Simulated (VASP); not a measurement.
# BaCoO3 (P6_3/mmc) in VASP: a series of runs, part 2 of 2

VASP 6.6.1. The steps go on from the part before.

## (4) Single point, PBEsol, collinear spin, ferromagnetic start

INCAR reads:

```
SYSTEM = BaCoO3
PREC = Accurate
ENCUT = 520
EDIFF = 1E-7
ISMEAR = -1
SIGMA = 0.05
LREAL = .FALSE.
LASPH = .TRUE.
NELM = 150
ALGO = Normal
ISIF = 2
LWAVE = .FALSE.
LCHARG = .FALSE.
ISPIN = 2
MAGMOM = 0 0 1 1 0 0 0 0 0 0
LORBIT = 11
NUPDOWN = 2.0
LMAXMIX = 4
GGA = PS
NBANDS = 52
```

KPOINTS reads:

```
Automatic mesh
0
G
  5 5 5
  0 0 0
```

POSCAR reads:

```
BaCoO3
1.0
    5.5900000000      0.0000000000      0.0000000000
   -2.7950000000      4.8410820072      0.0000000000
    0.0000000000      0.0000000000      4.8200000000
Ba Co O
2 2 6
Direct
    0.6666666667      0.3333333333      0.7500000000
    0.3333333333      0.6666666667      0.2500000000
    0.0000000000      0.0000000000      0.5000000000
    0.0000000000      0.0000000000      0.0000000000
    0.6666599999      0.8333300000      0.7500000000
    0.8333300000      0.1666700000      0.2500000000
    0.1666700000      0.3333400001      0.7500000000
    0.3333400001      0.1666700000      0.2500000000
    0.1666700000      0.8333300000      0.7500000000
    0.8333300000      0.6666599999      0.2500000000
```

Potentials or basis: VASP PAW PBE potentials, release 64 (Ba_sv, Co, O).

Launch:

```bash
$ cat potpaw_PBE.64/Ba_sv/POTCAR potpaw_PBE.64/Co/POTCAR potpaw_PBE.64/O/POTCAR > POTCAR
$ mpirun -np 1 vasp_std > vasp.out
```

OUTCAR:

```text
SYSTEM = BaCoO3
   PREC = Accurate
   ENCUT = 520
   EDIFF = 1E-7
   ISMEAR = -1
   LREAL = .FALSE.
   LASPH = .TRUE.
   NELM = 150
   ISIF = 2
   ISPIN = 2
   LORBIT = 11
   NUPDOWN = 2.0
   GGA = PS

 ion  position               nearest neighbor table
   1  0.667  0.333  0.750-   7 2.79   5 2.79   9 2.80   9 2.80   7 2.80   5 2.80   6 2.90   6 2.90
                             8 2.90   8 2.90  10 2.90  10 2.90   3 3.45   4 3.45   3 3.45   4 3.45
   2  0.333  0.667  0.250-  10 2.79   8 2.79   6 2.80   6 2.80  10 2.80   8 2.80   9 2.90   9 2.90
                             5 2.90   5 2.90   7 2.90   7 2.90   3 3.45   4 3.45   3 3.45   4 3.45
   3  0.000  0.000  0.500-   6 2.01   9 2.01   8 2.01   5 2.01   7 2.01  10 2.01   4 2.41   4 2.41
                             1 3.45   2 3.45   1 3.45   2 3.45   1 3.45   2 3.45
   4  0.000  0.000  0.000-   6 2.01   9 2.01   8 2.01   5 2.01   7 2.01  10 2.01   3 2.41   3 2.41
                             1 3.45   2 3.45   1 3.45   2 3.45   1 3.45   2 3.45
   5  0.667  0.833  0.750-   3 2.01   4 2.01   1 2.79   1 2.80   2 2.90   2 2.90
   6  0.833  0.167  0.250-   3 2.01   4 2.01   2 2.80   2 2.80   1 2.90   1 2.90
   7  0.167  0.333  0.750-   3 2.01   4 2.01   1 2.79   1 2.80   2 2.90   2 2.90
   8  0.333  0.167  0.250-   3 2.01   4 2.01   2 2.79   2 2.80   1 2.90   1 2.90
   9  0.167  0.833  0.750-   3 2.01   4 2.01   1 2.80   1 2.80   2 2.90   2 2.90
  10  0.833  0.667  0.250-   3 2.01   4 2.01   2 2.79   2 2.80   1 2.90   1 2.90

  LATTYP: Found a hexagonal cell.
 ALAT       =     5.5900000000
 C/A-ratio  =     0.8622540250

  Lattice vectors:

 A1 = (   5.5900000000,   0.0000000000,   0.0000000000)
 A2 = (  -2.7950000000,   4.8410820072,   0.0000000000)
 A3 = (   0.0000000000,   0.0000000000,   4.8200000000)

Analysis of symmetry for initial positions (statically):
=====================================================================
 Subroutine PRICEL returns:
 Original cell was already a primitive cell.

[... 990 lines left out ...]
      5     -13.4790      1.00000
      6     -13.4790      1.00000
[... 769 lines left out ...]
     48      11.3520      0.00000
     49      11.8672      0.00000
 [bands above 49 left out]

------------------------ aborting loop because EDIFF is reached ----------------------------------------

  FORCE on cell =-STRESS in cart. coord.  units (eV):
  Direction    XX          YY          ZZ          XY          YZ          ZX
  --------------------------------------------------------------------------------------
  -------------------------------------------------------------------------------------
  Total       -9.7950477     -9.7950477    -10.7372101      0.0000000     -0.0000000      0.0000000
  in kB     -120.3139129   -120.3139129   -131.8866230      0.0000000     -0.0000000      0.0000000
  external PRESSURE =    -124.1714829 kB  Pullay stress =       0.0000000 kB

 VOLUME and BASIS-vectors are now :
 -----------------------------------------------------------------------------
  energy-cutoff  :      520.00
  volume of cell :      130.44
      direct lattice vectors                 reciprocal lattice vectors
     5.590000000  0.000000000  0.000000000     0.178890877  0.103282696  0.000000000
    -2.795000000  4.841082007  0.000000000     0.000000000  0.206565391  0.000000000
     0.000000000  0.000000000  4.820000000     0.000000000  0.000000000  0.207468880

 POSITION                                       TOTAL-FORCE (eV/Angst)
 -----------------------------------------------------------------------------------
      2.79500      1.61369      3.61500        -0.000000     -0.000000     -0.000000
     -0.00000      3.22739      1.20500        -0.000000     -0.000000     -0.000000
      0.00000      0.00000      2.41000        -0.000000     -0.000000     -0.000000
      0.00000      0.00000      0.00000        -0.000000     -0.000000     -0.000000
      1.39747      4.03422      3.61500         2.640802      1.524668     -0.000000
      4.19247      0.80686      1.20500         2.640802     -1.524668      0.000000
     -0.00000      1.61373      3.61500        -0.000000     -3.049336     -0.000000
      1.39753      0.80686      1.20500        -2.640802     -1.524668      0.000000
     -1.39747      4.03422      3.61500        -2.640802      1.524668      0.000000
      2.79500      3.22736      1.20500         0.000000      3.049336      0.000000
 -----------------------------------------------------------------------------------
    total drift:                               -0.000000      0.000000      0.000000

  FREE ENERGIE OF THE ION-ELECTRON SYSTEM (eV)
  ---------------------------------------------------
  free  energy   TOTEN  =       -68.0210485104 eV

  energy  without entropy=      -67.9751962714  energy(sigma->0) =      -67.99812239

 total charge

# of ion       s       p       d       tot
------------------------------------------
    1        1.999   5.622   0.285   7.905
    2        1.999   5.622   0.285   7.905
    3        0.395   0.576   7.126   8.096
    4        0.395   0.576   7.126   8.096
    5        1.574   3.300   0.000   4.875
    6        1.574   3.300   0.000   4.875
    7        1.574   3.300   0.000   4.875
    8        1.574   3.300   0.000   4.875
    9        1.574   3.300   0.000   4.875
   10        1.574   3.300   0.000   4.875
--------------------------------------------------
tot         14.233  32.196  14.822  61.250

 magnetization (x)

# of ion       s       p       d       tot
------------------------------------------
    1       -0.000   0.006   0.001   0.006
    2       -0.000   0.006   0.001   0.006
    3        0.002   0.001   0.791   0.795
    4        0.002   0.001   0.791   0.795
    5        0.001   0.053   0.000   0.054
    6        0.001   0.053   0.000   0.054
    7        0.001   0.053   0.000   0.054
    8        0.001   0.053   0.000   0.054
    9        0.001   0.053   0.000   0.054
   10        0.001   0.053   0.000   0.054
--------------------------------------------------
tot          0.011   0.332   1.584   1.926
```

OSZICAR:

```text
N       E                     dE             d eps       ncg     rms          rms(c)
DAV:   1     0.779552839107E+03    0.77955E+03   -0.33973E+04  3120   0.148E+03
DAV:   2     0.114153518373E+02   -0.76814E+03   -0.69419E+03  3412   0.392E+02
[... 13 lines left out ...]
DAV:  16    -0.680210802239E+02   -0.13868E-05   -0.84463E-05  4420   0.621E-02    0.897E-02
DAV:  17    -0.680210493718E+02    0.30852E-04   -0.27096E-05  4692   0.104E-01    0.330E-02
DAV:  18    -0.680210501246E+02   -0.75279E-06   -0.76112E-06  4128   0.192E-02    0.203E-02
DAV:  19    -0.680210488593E+02    0.12652E-05   -0.58950E-07  4088   0.118E-02    0.710E-03
DAV:  20    -0.680210485181E+02    0.34120E-06   -0.33245E-07  3272   0.684E-03    0.143E-03
DAV:  21    -0.680210485104E+02    0.77061E-08   -0.13205E-07  2224   0.191E-03
   1 F= -.68021049E+02 E0= -.67998122E+02  d E =-.458522E-01  mag=     2.0000
```

It took 5.8 min on 1 thread of Intel Xeon 8481C, shared host; peak memory 0.39 GiB.

What came out:

```yaml
Free_energy: -68.0210 eV
Pressure: -12.4 GPa
Largest_force: 3.049 eV/Å
Net_moment: 2.00 μB per cell
Site_moments: Ba +0.01; Co +0.80; O +0.05 μB
Valence_electrons_inside_the_program's_atomic_spheres: Ba 7.91; Co 8.10; O 4.88
```

Forces on the atoms (eV/Å):
```
Ba   0.000  0.000  0.000
Ba   0.000  0.000  0.000
Co   0.000  0.000  0.000
Co   0.000  0.000  0.000
O    2.641  1.525  0.000
O    2.641 -1.525  0.000
O    0.000 -3.049  0.000
O   -2.641 -1.525  0.000
O   -2.641  1.525  0.000
O    0.000  3.049  0.000
```

Stress tensor (GPa, compression positive):
```
-12.03   0.00   0.00
  0.00 -12.03   0.00
  0.00   0.00 -13.19
```

Caveat: the cell stands under tension; the PAW data sets were made with another functional, which shifts forces and pressure a little; the total moment is fixed, so each spin has its own Fermi level and the state may be an excited one.

## (5) Overview

| spin | fixed moment (μB) | pressure (GPa) | moment (μB) | largest force (eV/Å) |
| --- | --- | --- | --- | --- |
| collinear, zero start | 0.0 | -12.9 | 0.00 | 2.99 |
| collinear, ferromagnetic start | 1.0 | -12.6 | 1.00 | 3.04 |
| collinear, ferromagnetic start | 2.0 | -12.4 | 2.00 | 3.05 |

Alike in all rows: task single point; level PBEsol; potentials or basis VASP PAW PBE potentials, release 64 (Ba_sv, Co, O); cell as given; k mesh 5 × 5 × 5; cutoff (eV) 520; smearing fermi-dirac 0.05 eV.

Caveats: the cell stands under tension; the PAW data sets were made with another functional, which shifts forces and pressure a little; the total moment is fixed, so each spin has its own Fermi level and the state may be an excited one (at least some runs); the total moment is fixed, so each spin has its own Fermi level (at least some runs).

Absolute energies hang on the potentials; compare differences alone.
